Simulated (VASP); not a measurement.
# EuAl2Ge2 (P-3m1) in VASP: single point with PBE

Aim: the single point of EuAl2Ge2 with PBE.

All numbers are computed with VASP 6.6.1; they aren't measurements. Logs are shortened: lines on timing, memory, paths and dates and some standing lists are left out, and cuts for length are marked.

### Step 1. The crystal as given

Symmetry: P-3m1, No. 164, trigonal system. Conventional cell: a = 4.218 Å, b = 4.218 Å, c = 7.196 Å, α = 90.00°, β = 90.00°, γ = 120.00°. Around Eu (site symmetry -3m) lie 6 Ge at 3.10 Å. Around Al (site symmetry 3m) lie 4 Ge at 2.55 to 2.60 Å. Around Ge (site symmetry 3m) lie 4 Al at 2.55 to 2.60 Å.

The cell is a database's computed one.

### Step 2. Single point, PBE, collinear spin, typed start

File INCAR:

```
SYSTEM = EuAl2Ge2
PREC = Accurate ; ENCUT = 520
EDIFF = 1E-7 ; ISMEAR = 0
SIGMA = 0.1 ; LREAL = .FALSE.
LASPH = .TRUE. ; NELM = 150
ALGO = Normal ; ISIF = 2
LWAVE = .FALSE. ; LCHARG = .FALSE.
ISPIN = 2 ; MAGMOM = 7 0 0 0 0
LORBIT = 11 ; LMAXMIX = 6
GGA = PE ; NBANDS = 38
```

File KPOINTS:

```
regular mesh
0
G
  6 6 4
  0 0 0
```

File POSCAR:

```
EuAl2Ge2
1.0
    4.2179780000      0.0000000000      0.0000000000
   -2.1089890000      3.6528770000      0.0000000000
    0.0000000000      0.0000000000      7.1964890000
Eu Al Ge
1 2 2
Direct
    0.0000000000      0.0000000000      0.0000000000
    0.6666670000      0.3333330000      0.3717700000
    0.3333330000      0.6666670000      0.6282300000
    0.6666670000      0.3333330000      0.7330710000
    0.3333330000      0.6666670000      0.2669290000
```

Potentials or basis: VASP PAW PBE potentials, release 64 (Eu, Al, Ge_d).

Command:

```console
$ cat potpaw_PBE.64/Eu/POTCAR potpaw_PBE.64/Al/POTCAR potpaw_PBE.64/Ge_d/POTCAR > POTCAR
$ mpirun -np 1 vasp_std > vasp.out
```

OUTCAR:

```text
SYSTEM = EuAl2Ge2
   PREC = Accurate
   ENCUT = 520
   EDIFF = 1E-7
   ISMEAR = 0
   LREAL = .FALSE.
   LASPH = .TRUE.
   NELM = 150
   ISIF = 2
   ISPIN = 2
   LORBIT = 11
   GGA = PE

 ion  position               nearest neighbor table
   1  0.000  0.000  0.000-   4 3.10   5 3.10   4 3.10   5 3.10   4 3.10   5 3.10
   2  0.667  0.333  0.372-   5 2.55   5 2.55   5 2.55   4 2.60   3 3.06   3 3.06   3 3.06
   3  0.333  0.667  0.628-   4 2.55   4 2.55   4 2.55   5 2.60   2 3.06   2 3.06   2 3.06
   4  0.667  0.333  0.733-   3 2.55   3 2.55   3 2.55   2 2.60   1 3.10   1 3.10   1 3.10
   5  0.333  0.667  0.267-   2 2.55   2 2.55   2 2.55   3 2.60   1 3.10   1 3.10   1 3.10

  LATTYP: Found a hexagonal cell.
 ALAT       =     4.2179780000
 C/A-ratio  =     1.7061466418

  Lattice vectors:

 A1 = (   4.2179780000,   0.0000000000,   0.0000000000)
 A2 = (  -2.1089890000,   3.6528770000,   0.0000000000)
 A3 = (   0.0000000000,   0.0000000000,   7.1964890000)

Analysis of symmetry for initial positions (statically):
=====================================================================
 Subroutine PRICEL returns:
 Original cell was already a primitive cell.

 Routine SETGRP: Setting up the symmetry group for a
 hexagonal supercell.

 Subroutine GETGRP returns: Found 12 space group operations
 (whereof 12 operations were pure point group operations)
 out of a pool of 24 trial point group operations.

The static configuration has the point symmetry D_3d.

Analysis of symmetry for dynamics (positions and initial velocities):
=====================================================================
 Subroutine PRICEL returns:
 Original cell was already a primitive cell.

 Routine SETGRP: Setting up the symmetry group for a
 hexagonal supercell.

 Subroutine GETGRP returns: Found 12 space group operations
 (whereof 12 operations were pure point group operations)
 out of a pool of 24 trial point group operations.

The dynamic configuration has the point symmetry D_3d.

Analysis of structural, dynamic, and magnetic symmetry:
=====================================================================
 Subroutine PRICEL returns:
 Original cell was already a primitive cell.

 Routine SETGRP: Setting up the symmetry group for a
 hexagonal supercell.

 Subroutine GETGRP returns: Found 12 space group operations
 (whereof 12 operations were pure point group operations)
 out of a pool of 24 trial point group operations.

The overall configuration has the point symmetry D_3d.

 Subroutine INISYM returns: Found 12 space group operations
 (whereof 12 operations are pure point group operations),
 and found     1 'primitive' translations

----------------------------------------------------------------------------------------

                                     Primitive cell

  volume of cell :     110.8817

  direct lattice vectors                    reciprocal lattice vectors
     4.217978000  0.000000000  0.000000000     0.237080421  0.136878411  0.000000000
    -2.108989000  3.652877000  0.000000000     0.000000000  0.273756822  0.000000000
     0.000000000  0.000000000  7.196489000     0.000000000  0.000000000  0.138956650

  length of vectors
     4.217978000  4.217978779  7.196489000     0.273756873  0.273756822  0.138956650

  position of ions in fractional coordinates (direct lattice)
     0.000000000  0.000000000  0.000000000
     0.666667000  0.333333000  0.371770000
     0.333333000  0.666667000  0.628230000
     0.666667000  0.333333000  0.733071000
     0.333333000  0.666667000  0.266929000

  ion indices of the primitive-cell ions
   primitive index   ion index
                 1           1
                 2           2
                 3           3
                 4           4
                 5           5

----------------------------------------------------------------------------------------

 KPOINTS: regular mesh

Automatic generation of k-mesh.
 Grid dimensions read from file:
 generate k-points for:    6    6    4

 Generating k-lattice:

  Cartesian coordinates                     Fractional coordinates (reciprocal lattice)
     0.039513403  0.022813069  0.000000000     0.166666667  0.000000000  0.000000000
     0.000000000  0.045626137  0.000000000     0.000000000  0.166666667  0.000000000
     0.000000000  0.000000000  0.034739162     0.000000000  0.000000000  0.250000000

  Length of vectors
     0.045626145  0.045626137  0.034739162

  Shift w.r.t. Gamma in fractional coordinates (k-lattice)
     0.000000000  0.000000000  0.000000000

 Subroutine IBZKPT returns following result:
 ===========================================

 Found     24 irreducible k-points:

 Following reciprocal coordinates:
            Coordinates               Weight
  0.000000  0.000000  0.000000      1.000000
  0.166667  0.000000  0.000000      6.000000
  0.333333  0.000000  0.000000      6.000000
  0.500000  0.000000  0.000000      3.000000
  0.166667  0.166667  0.000000      6.000000
  0.333333  0.166667  0.000000     12.000000
[... 16 lines left out ...]
  0.333333  0.166667  0.500000     12.000000
  0.333333  0.333333  0.500000      2.000000
   k-points           NKPTS =     24   k-points in BZ     NKDIM =     24   number of bands    NBANDS=     38
   number of dos      NEDOS =    301   number of ions     NIONS =      5
   total plane-waves  NPLWV =  55296
   dimension x,y,z NGX =    32 NGY =   32 NGZ =   54
   dimension x,y,z NGXF=    64 NGYF=   64 NGZF=  108
   ions per type =               1   2   2
   NGX,Y,Z   is equivalent  to a cutoff of  12.61, 12.61, 12.47 a.u.
   NGXF,Y,Z  is equivalent  to a cutoff of  25.22, 25.22, 24.95 a.u.
 SYSTEM =  EuAl2Ge2
   PREC   = accura    normal or accurate (medium, high low for compatibility)
   ISTART =      0    job   : 0-new  1-cont  2-samecut
   ICHARG =      2    charge: 1-file 2-atom 10-const
   ISPIN  =      2    spin polarized calculation?
   LNONCOLLINEAR =      F non collinear calculations
   LSORBIT =      F    spin-orbit coupling
   LASPH  =      T    aspherical Exc in radial PAW
   ENCUT  =  520.0 eV  38.22 Ry    6.18 a.u.   7.84  7.84 13.38*2*pi/ulx,y,z
   NELM   =    150;   NELMIN=  2; NELMDL= -5     # of ELM steps
   EDIFF  = 0.1E-06   stopping-criterion for ELM
   LREAL  =      F    real-space projection
   EDIFFG = 0.1E-05   stopping-criterion for IOM
   NSW    =      0    number of steps for IOM
   IBRION =     -1    ionic relax: 0-MD 1-quasi-New 2-CG
   NFREE  =      0    steps in history (QN), initial steepest desc. (CG)
   ISIF   =      2    stress and relaxation
   ISYM   =      2    0-nonsym 1-usesym 2-fastsym
   POTIM  = 0.5000    time-step for ionic-motion
   TEBEG  =    0.0;   TEEND  =   0.0 temperature during run
   PSTRESS=    0.0 pullay stress
   NELECT =      51.0000    total number of electrons
   NUPDOWN=      -1.0000    fix difference up-down
   EMIN   =  10.00;   EMAX   =-10.00  energy-range for DOS
   EFERMI =   0.00;   METHOD = LEGACY
   ISMEAR =     0;   SIGMA  =   0.10  broadening in eV -4-tet -1-fermi 0-gaus
   EFERMI_NEDOS =   21; number of points for ismear=-14 and -15
   IALGO  =     38    algorithm
   IMIX   =      4    mixing-type and parameters
     AMIX     =   0.40;   BMIX     =  1.00
     AMIX_MAG =   1.60;   BMIX_MAG =  1.00
  volume/ion in A,a.u.               =      22.18       149.65
  Fermi-wavevector in a.u.,A,eV,Ry     =   1.263703  2.388052 21.727746  1.596944
  Thomas-Fermi vector in A             =   2.397046
   LORBIT       =     11    0 simple, 1 ext, 2 COOP (PROOUT), +10 PAW based schemes
   GGA     = PE    functional components
   LHFCALC =     F    Hartree Fock is set to
   AEXX    =    0.0000 exact exchange contribution
   IVDW    =     0    specifies the selected vdW correction
   LEPSILON=     F    determine dielectric tensor
   LRPA    =     F    only Hartree local field effects (RPA)
 spin polarized calculation
 Gauss-broadening in eV      SIGMA  =   0.10
  energy-cutoff  :      520.00
  volume of cell :      110.88
 maximum number of plane-waves:      3012
 NGX is ok and might be reduce to    32
   NGX = 15   NGY = 15   NGZ = 27

 number of electron      50.9999992 magnetization       6.8886092

 Free energy of the ion-electron system (eV)
  ---------------------------------------------------
  ext. energy  EPLUGINS =         0.00000000
  ---------------------------------------------------
  free energy    TOTEN  =       -30.16149981 eV

  energy without entropy =      -30.14872522  energy(sigma->0) =      -30.15511251

 E-fermi :   5.1667     XC(G=0): -10.0217

 val. band max:        5.1572257015   @ k =   0.3333   0.0000   0.5000
 cond. band min:       5.1737587522   @ k =   0.5000   0.0000   0.5000
 fundamental gap:      0.0165330507
 Fermi energy:         5.1667088152

 spin component 1

 k-point     1 :       0.0000    0.0000    0.0000
  band No.  band energies     occupation
      1     -36.1024      1.00000
      2     -18.8157      1.00000
      3     -18.8157      1.00000
      4     -18.8153      1.00000
      5     -18.8152      1.00000
      6     -18.8075      1.00000
[... 29 lines left out ...]
     36       7.4369      0.00000
     37       8.0600      0.00000

 k-point     2 :       0.1667    0.0000    0.0000
  band No.  band energies     occupation
      1     -36.1004      1.00000
      2     -18.8168      1.00000
      3     -18.8159      1.00000
      4     -18.8148      1.00000
      5     -18.8137      1.00000
      6     -18.8069      1.00000
[... 29 lines left out ...]
     36       8.3177      0.00000
     37       9.1757      0.00000
[... 838 lines left out ...]
     36       9.7193      0.00000
     37      10.0690      0.00000

 k-point    24 :       0.3333    0.3333    0.5000
  band No.  band energies     occupation
      1     -36.0935      1.00000
      2     -18.8176      1.00000
      3     -18.8154      1.00000
      4     -18.8154      1.00000
      5     -18.8107      1.00000
      6     -18.8043      1.00000
[... 29 lines left out ...]
     36      10.3435      0.00000
     37      10.3436      0.00000
 Fermi energy:         5.1667088152

 spin component 2

 k-point     1 :       0.0000    0.0000    0.0000
  band No.  band energies     occupation
      1     -33.0500      1.00000
      2     -18.8218      1.00000
      3     -18.8218      1.00000
      4     -18.8212      1.00000
      5     -18.8212      1.00000
      6     -18.8134      1.00000
[... 29 lines left out ...]
     36       9.8334      0.00000
     37       9.8334      0.00000

 k-point     2 :       0.1667    0.0000    0.0000
  band No.  band energies     occupation
      1     -33.0473      1.00000
      2     -18.8227      1.00000
      3     -18.8218      1.00000
      4     -18.8208      1.00000
      5     -18.8199      1.00000
      6     -18.8128      1.00000
[... 29 lines left out ...]
     36       9.8333      0.00000
     37       9.9672      0.00000
[... 838 lines left out ...]
     36      10.5389      0.00000
     37      10.7661      0.00000

 k-point    24 :       0.3333    0.3333    0.5000
  band No.  band energies     occupation
      1     -33.0378      1.00000
      2     -18.8226      1.00000
      3     -18.8215      1.00000
      4     -18.8215      1.00000
      5     -18.8170      1.00000
      6     -18.8102      1.00000
[... 29 lines left out ...]
     36      10.7566      0.00000
     37      10.9397      0.00000
 [bands above 37 left out]

------------------------ aborting loop because EDIFF is reached ----------------------------------------

  FORCE on cell =-STRESS in cart. coord.  units (eV):
  Direction    XX          YY          ZZ          XY          YZ          ZX
  --------------------------------------------------------------------------------------
  -------------------------------------------------------------------------------------
  Total        0.7471866      0.7471870     -0.1099416     -0.0000000      0.0000000      0.0000000
  in kB       10.7964172     10.7964225     -1.5885936     -0.0000000      0.0000000      0.0000000
  external PRESSURE =       6.6680820 kB  Pullay stress =       0.0000000 kB

 VOLUME and BASIS-vectors are now :
 -----------------------------------------------------------------------------
  energy-cutoff  :      520.00
  volume of cell :      110.88
      direct lattice vectors                 reciprocal lattice vectors
     4.217978000  0.000000000  0.000000000     0.237080421  0.136878411  0.000000000
    -2.108989000  3.652877000  0.000000000     0.000000000  0.273756822  0.000000000
     0.000000000  0.000000000  7.196489000     0.000000000  0.000000000  0.138956650

 POSITION                                       TOTAL-FORCE (eV/Angst)
 -----------------------------------------------------------------------------------
      0.00000      0.00000      0.00000        -0.000000      0.000000      0.000000
      2.10899      1.21762      2.67544        -0.000000     -0.000000     -0.104116
     -0.00000      2.43525      4.52105        -0.000000      0.000000      0.104116
      2.10899      1.21762      5.27554        -0.000000      0.000000      0.198000
     -0.00000      2.43525      1.92095         0.000000      0.000000     -0.198000
 -----------------------------------------------------------------------------------
    total drift:                               -0.000000      0.000000      0.000000

  FREE ENERGIE OF THE ION-ELECTRON SYSTEM (eV)
  ---------------------------------------------------
  free  energy   TOTEN  =       -30.1614998052 eV

  energy  without entropy=      -30.1487252203  energy(sigma->0) =      -30.15511251

 total charge

# of ion       s       p       d       f       tot
--------------------------------------------------
    1        2.036   5.740   0.375   6.592  14.743
    2        0.403   0.351   0.000   0.000   0.754
    3        0.403   0.351   0.000   0.000   0.754
    4        1.130   1.370   9.990   0.000  12.490
    5        1.130   1.370   9.990   0.000  12.490
--------------------------------------------------
tot          5.103   9.182  20.355   6.592  41.231

 magnetization (x)

# of ion       s       p       d       f       tot
--------------------------------------------------
    1       -0.011  -0.110   0.090   6.561   6.529
    2        0.001  -0.003   0.000   0.000  -0.003
    3        0.001  -0.003   0.000   0.000  -0.003
    4       -0.007  -0.030   0.005   0.000  -0.032
    5       -0.007  -0.030   0.005   0.000  -0.032
--------------------------------------------------
tot         -0.023  -0.177   0.099   6.561   6.460
```

Wall time 5.1 min (1 thread of Intel Xeon Platinum 8488C (Sapphire Rapids), shared host); peak memory 0.39 GiB.

Results:

```
Free energy                                           : -30.1615 eV
Pressure                                              : 0.7 GPa
Largest force                                         : 0.198 eV/Å
Band gap on the k mesh                                : none (metal or under the smearing width)
Net moment                                            : 6.89 μB per cell
Site moments                                          : Eu +6.53; Al -0.00; Ge -0.03 μB
Valence electrons inside the program's atomic spheres : Eu 14.74; Al 0.75; Ge 12.49
```

Forces on the atoms (eV/Å):
```
Eu   0.000  0.000  0.000
Al   0.000  0.000 -0.104
Al   0.000  0.000  0.104
Ge   0.000  0.000  0.198
Ge   0.000  0.000 -0.198
```

Caveat: spin-orbit coupling is left out, which moves the levels of the heavy elements; without U or exact exchange the f levels are misplaced, which can shift volumes. The state reached can hang on the start; a lower one may exist.
